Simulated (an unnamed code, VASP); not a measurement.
## YHg: VASP beside the unnamed code

Wanted: the spread between two codes on one cell, functional and k mesh. The cell is taken from a series of runs on this material, whose earlier steps may have relaxed, scaled, displaced or heated it; both programs get it as it stands.

Method: plane waves, with VASP 6.6.1 beside it; PBEsol, in the unnamed code.

## Step 1: Starting point

It takes space group Pm-3m (No. 221, cubic). The conventional cell has a = 3.666 Å, b = 3.666 Å, c = 3.666 Å, α = 90.00°, β = 90.00°, γ = 90.00°. Nearest to Y lie 8 Hg at 3.17 Å. Nearest to Hg lie 8 Y at 3.17 Å. Farther neighbours are not listed.

## Step 2: VASP: zone-centre phonons, PBEsol

Second derivatives magnify differences that forces hide, and they need a tight electronic threshold.

Lines of VASP's logs that name or quote its potential files are left out.

INCAR reads:

```
SYSTEM = YHg
PREC = Accurate
ENCUT = 500
EDIFF = 1E-08
NELM = 120
ISMEAR = 1
SIGMA = 0.2
LREAL = .FALSE.
ALGO = Normal
GGA = PS
NBANDS = 17
LASPH = .TRUE.
LORBIT = 11
LWAVE = .FALSE.
LCHARG = .FALSE.
ISIF = 2
IBRION = 8
GGA_COMPAT = .FALSE.
KPAR = 2
```

POSCAR reads:

```
YHg
1.0
    3.6658637383      0.0000000000      0.0000000000
    0.0000000000      3.6658637383      0.0000000000
    0.0000000000      0.0000000000      3.6658637383
Y Hg
1 1
Direct
    0.5000000000      0.5000000000      0.5000000000
    0.0000000000      0.0000000000      0.0000000000
```

KPOINTS reads:

```
Automatic mesh
0
Gamma
12 12 12
0 0 0
```

PAW data sets: Y_sv and Hg (PBE family, release 64).

Run with:

```bash
mpirun -np 2 vasp_std
```

Numbers of over 12 decimals in the logs are rounded to 6 here.

The program printed:

```text
[banner, memory and clock lines left out]
running    2 mpi-ranks, on    1 nodes
 distrk:  each k-point on    1 cores,    2 groups
 distr:  one band on    1 cores,    1 groups

 POSCAR found type information on POSCAR Y Hg
 POSCAR found :  2 types and       2 ions
|                                                                             |
|               ----> ADVICE to this user running VASP <----                  |
|                                                                             |
|     You enforced a specific xc type in the INCAR file but a different       |
|     [... a line on the potential file left out ...]
|     I HOPE YOU KNOW WHAT YOU ARE DOING!                                     |
|                                                                             |

 LDA part: xc-table for (Slater+PW92), standard interpolation
 POSCAR, INCAR and KPOINTS ok, starting setup
 FFT: planning ... GRIDC
 FFT: planning ... GRID_SOFT
 FFT: planning ... GRID
 WAVECAR not read
 entering main loop
       N       E                     dE             d eps       ncg     rms          rms(c)
DAV:   1     0.129910762382E+03    0.12991E+03   -0.11665E+04  2888   0.125E+03
DAV:   2    -0.329384658600E+01   -0.13320E+03   -0.12969E+03  3262   0.312E+02
DAV:   3    -0.901179533438E+01   -0.57179E+01   -0.56800E+01  4455   0.534E+01
DAV:   4    -0.914642779925E+01   -0.13463E+00   -0.13447E+00  3455   0.585E+00
DAV:   5    -0.914807702470E+01   -0.16492E-02   -0.16486E-02  3761   0.579E-01    0.298E+01
DAV:   6    -0.870360944414E+01    0.44447E+00   -0.80883E-01  3300   0.826E+00    0.182E+01
DAV:   7    -0.861886870779E+01    0.84741E-01   -0.57367E-01  3408   0.487E+00    0.303E+00
DAV:   8    -0.861395126153E+01    0.49174E-02   -0.39656E-02  3399   0.136E+00    0.546E-01
DAV:   9    -0.861200656236E+01    0.19447E-02   -0.10742E-02  3319   0.743E-01    0.124E-01
DAV:  10    -0.861200838197E+01   -0.18196E-05   -0.53609E-04  3347   0.137E-01    0.342E-02
DAV:  11    -0.861201021823E+01   -0.18363E-05   -0.13940E-05  3865   0.236E-02    0.172E-02
DAV:  12    -0.861201119802E+01   -0.97979E-06   -0.85037E-07  3805   0.762E-03    0.726E-03
DAV:  13    -0.861201087910E+01    0.31892E-06   -0.25741E-07  3001   0.422E-03    0.194E-03
DAV:  14    -0.861201096972E+01   -0.90622E-07   -0.17134E-08  3026   0.113E-03    0.135E-03
DAV:  15    -0.861201100107E+01   -0.31354E-07   -0.39325E-09  1561   0.422E-04    0.786E-05
DAV:  16    -0.861201099736E+01    0.37171E-08   -0.36449E-10  1507   0.146E-04
   1 F= -.86120110E+01 E0= -.86115515E+01  d E =-.137846E-02
 Linear response reoptimize wavefunctions to high precision
DAV:   1    -0.861201099400E+01    0.33547E-08   -0.41242E-11  1604   0.470E-05
DAV:   2    -0.861201099396E+01    0.45020E-10   -0.89344E-12  1482   0.160E-05
 Linear response DOF=           2
 Linear response progress:
  Degree of freedom:   1/  2
       N       E                     dE             d eps       ncg     rms          rms(c)
RMM:   1    -0.289142697360E+00   -0.28914E+00    0.49404E+00  7768   0.112E+01
RMM:   2    -0.274778640526E+00    0.14364E-01   -0.17675E-01 10727   0.184E+00    0.154E-01
RMM:   3    -0.276734130808E+00   -0.19555E-02   -0.10207E-02 11659   0.420E-01    0.954E-02
RMM:   4    -0.277067610254E+00   -0.33348E-03   -0.14798E-03 13315   0.150E-01    0.424E-02
RMM:   5    -0.277048402389E+00    0.19208E-04   -0.23945E-04 14214   0.595E-02    0.135E-02
RMM:   6    -0.276974390640E+00    0.74012E-04   -0.65323E-05 14332   0.274E-02    0.406E-03
RMM:   7    -0.276950402411E+00    0.23988E-04   -0.23553E-05 15227   0.119E-02    0.236E-03
RMM:   8    -0.276908668280E+00    0.41734E-04   -0.16720E-05 14105   0.782E-03    0.108E-03
RMM:   9    -0.276918163041E+00   -0.94948E-05   -0.15001E-05 14945   0.442E-03    0.182E-04
RMM:  10    -0.276917090341E+00    0.10727E-05   -0.11412E-05 15486   0.308E-03    0.149E-04
RMM:  11    -0.276917783850E+00   -0.69351E-06   -0.10005E-05 15528   0.247E-03    0.249E-04
RMM:  12    -0.276918033259E+00   -0.24941E-06   -0.82398E-06 15517   0.205E-03    0.249E-04
RMM:  13    -0.276918626272E+00   -0.59301E-06   -0.69156E-06 14949   0.177E-03    0.398E-04
RMM:  14    -0.276916946529E+00    0.16797E-05   -0.58066E-06 13680   0.163E-03    0.153E-04
[...]
RMM:  21    -0.276916554221E+00    0.56219E-07   -0.18542E-06 13789   0.756E-04    0.118E-04
RMM:  22    -0.276916299070E+00    0.25515E-06   -0.15679E-06 14963   0.701E-04    0.342E-05
RMM:  23    -0.276916377784E+00   -0.78715E-07   -0.13483E-06 12855   0.626E-04    0.585E-05
RMM:  24    -0.276916389503E+00   -0.11719E-07   -0.11360E-06 10393   0.572E-04    0.766E-05
RMM:  25    -0.276916425209E+00   -0.35706E-07   -0.95921E-07 10025   0.524E-04    0.884E-05
RMM:  26    -0.276916403253E+00    0.21956E-07   -0.80683E-07 13221   0.482E-04    0.890E-05
RMM:  27    -0.276916370726E+00    0.32526E-07   -0.67929E-07 13540   0.444E-04    0.100E-04
RMM:  28    -0.276916309084E+00    0.61643E-07   -0.56415E-07 14341   0.410E-04    0.104E-04
 first order change of Fermi-energy   0.29833E-03
 force on displaced ion       1 direction 1 :  -2.373   0.000  -0.000
 Linear response progress:
  Degree of freedom:   2/  2
       N       E                     dE             d eps       ncg     rms          rms(c)
RMM:   1    -0.371349357409E+00   -0.37135E+00   -0.15375E-01 11659   0.228E+00
RMM:   2    -0.371168423701E+00    0.18093E-03   -0.29492E-03 11036   0.304E-01    0.158E-01
RMM:   3    -0.370950362069E+00    0.21806E-03   -0.36189E-04 12378   0.799E-02    0.930E-02
RMM:   4    -0.370802298913E+00    0.14806E-03   -0.15161E-04 12070   0.636E-02    0.985E-03
RMM:   5    -0.370838605301E+00   -0.36306E-04   -0.29066E-05 12809   0.220E-02    0.393E-03
RMM:   6    -0.370825097838E+00    0.13507E-04   -0.71819E-06 13441   0.781E-03    0.236E-03
RMM:   7    -0.370809334763E+00    0.15763E-04   -0.14020E-06 13572   0.345E-03    0.127E-03
RMM:   8    -0.370804052164E+00    0.52826E-05   -0.28559E-07 12546   0.221E-03    0.228E-04
RMM:   9    -0.370804248447E+00   -0.19628E-06   -0.16906E-07 14436   0.742E-04    0.152E-04
RMM:  10    -0.370804186298E+00    0.62149E-07    0.35850E-08 14156   0.308E-04    0.307E-05
RMM:  11    -0.370804127447E+00    0.58850E-07   -0.75742E-08 14514   0.130E-04    0.489E-05
RMM:  12    -0.370804160066E+00   -0.32619E-07    0.15083E-08 13827   0.689E-05    0.769E-06
RMM:  13    -0.370804131538E+00    0.28528E-07   -0.93275E-09 14018   0.326E-05    0.470E-06
RMM:  14    -0.370804134003E+00   -0.24651E-08    0.56704E-09 12536   0.163E-05    0.381E-06
 first order change of Fermi-energy  -0.23516E-03
 force on displaced ion       2 direction 1 :  -2.378   0.000  -0.000
 Linear response finished
```

Hardware: 2 MPI ranks of Intel Xeon Platinum 8488C (Sapphire Rapids), shared host.

OUTCAR, selected parts (step 2):

```text
ion  position               nearest neighbor table
   1  0.500  0.500  0.500-   2 3.17   2 3.17   2 3.17   2 3.17   2 3.17   2 3.17   2 3.17   2 3.17

  LATTYP: Found a simple cubic cell.
 ALAT       =     3.6658637383

 Subroutine GETGRP returns: Found 48 space group operations
 (whereof 48 operations were pure point group operations)

The static configuration has the point symmetry O_h .

 Found     84 irreducible k-points:

   k-points           NKPTS =     84   k-points in BZ     NKDIM =     84   number of bands    NBANDS=     17

   dimension x,y,z NGX =    28 NGY =   28 NGZ =   28
   dimension x,y,z NGXF=    56 NGYF=   56 NGZF=   56

   ENCUT  =  500.0 eV  36.75 Ry    6.06 a.u.   6.68  6.68  6.68*2*pi/ulx,y,z

   NELECT =      23.0000    total number of electrons

 k-points in reciprocal lattice and weights: Automatic mesh
   0.00000000  0.00000000  0.00000000       0.001
   0.08333333  0.00000000  0.00000000       0.003
   0.16666667  0.00000000  0.00000000       0.003
   0.25000000  0.00000000  0.00000000       0.003
   0.33333333  0.00000000  0.00000000       0.003
   0.41666667  0.00000000  0.00000000       0.003
   0.50000000  0.00000000  0.00000000       0.002
   0.08333333  0.08333333  0.00000000       0.007
   0.16666667  0.08333333  0.00000000       0.014
[...]
0.50000000  0.50000000  0.41666667       0.003
   0.50000000  0.50000000  0.50000000       0.001

 average (electrostatic) potential at core
       1 -36.9913       2 -39.7547

  Total       -0.0053774     -0.0053774     -0.0053774      0.0000000     -0.0000000     -0.0000000
  in kB       -0.1748861     -0.1748861     -0.1748861      0.0000000     -0.0000000     -0.0000000
  external PRESSURE =      -0.1748861 kB  Pullay stress =       0.0000000 kB

  energy-cutoff  :      500.00
  volume of cell :       49.26
      direct lattice vectors                 reciprocal lattice vectors
     3.665863738  0.000000000  0.000000000     0.272787008  0.000000000  0.000000000
     0.000000000  3.665863738  0.000000000     0.000000000  0.272787008  0.000000000
     0.000000000  0.000000000  3.665863738     0.000000000  0.000000000  0.272787008

 POSITION                                       TOTAL-FORCE (eV/Angst)
 -----------------------------------------------------------------------------------
      1.83293      1.83293      1.83293         0.000000      0.000000      0.000000
      0.00000      0.00000      0.00000         0.000000      0.000000      0.000000
 -----------------------------------------------------------------------------------
    total drift:                               -0.000000      0.000000      0.000000

 Eigenvectors and eigenvalues of the dynamical matrix
 ----------------------------------------------------

   1 f  =    3.069354 THz    19.285322 2PiTHz  102.382642 cm-1    12.693824 meV
             X         Y         Z           dx          dy          dz
      1.832932  1.832932  1.832932     0.000000    0.832168   -0.000000
      0.000000  0.000000  0.000000     0.000000   -0.554523    0.000000

   2 f  =    3.069354 THz    19.285322 2PiTHz  102.382642 cm-1    12.693824 meV
             X         Y         Z           dx          dy          dz
      1.832932  1.832932  1.832932     0.832168    0.000000   -0.000000
      0.000000  0.000000  0.000000    -0.554523   -0.000000    0.000000

   3 f  =    3.069354 THz    19.285322 2PiTHz  102.382642 cm-1    12.693824 meV
             X         Y         Z           dx          dy          dz
      1.832932  1.832932  1.832932     0.000000    0.000000    0.832168
      0.000000  0.000000  0.000000     0.000000    0.000000   -0.554523

   4 f/i=    0.001296 THz     0.008145 2PiTHz    0.043240 cm-1     0.005361 meV
             X         Y         Z           dx          dy          dz
      1.832932  1.832932  1.832932     0.000000    0.554523   -0.000000
      0.000000  0.000000  0.000000     0.000000    0.832168    0.000000

   5 f/i=    0.001296 THz     0.008145 2PiTHz    0.043240 cm-1     0.005361 meV
             X         Y         Z           dx          dy          dz
      1.832932  1.832932  1.832932    -0.000000   -0.000000   -0.554523
      0.000000  0.000000  0.000000    -0.000000    0.000000   -0.832168

   6 f/i=    0.001296 THz     0.008145 2PiTHz    0.043240 cm-1     0.005361 meV
             X         Y         Z           dx          dy          dz
      1.832932  1.832932  1.832932    -0.554523    0.000000    0.000000
      0.000000  0.000000  0.000000    -0.832168    0.000000    0.000000

 ELASTIC MODULI CONTR FROM IONIC RELAXATION (kBar)
 Direction    XX          YY          ZZ          XY          YZ          ZX
 --------------------------------------------------------------------------------
 XX           0.0000      0.0000      0.0000      0.0000      0.0000      0.0000
 YY           0.0000      0.0000      0.0000      0.0000      0.0000      0.0000
 ZZ           0.0000      0.0000      0.0000      0.0000      0.0000      0.0000
 XY           0.0000      0.0000      0.0000      0.0000      0.0000      0.0000
 YZ           0.0000      0.0000      0.0000      0.0000      0.0000      0.0000
 ZX           0.0000      0.0000      0.0000      0.0000      0.0000      0.0000
 --------------------------------------------------------------------------------
```

(Part 1 of 2 ends here.)

[Lines on the potential files, build, host, timing and source positions are cut from VASP's logs without a mark.]

[Logs are printed without paths, hosts, clocks, repeated set-up lines and the standing remarks that a program may print on its own settings, such as how far it seeks lower states.]

[Hosts, paths, dates, database ids (printed as entryN), source tags and the programs' standing remarks are cut or masked in the printed files.]

[VASP runs that did not converge can be left out without a line of their own.]
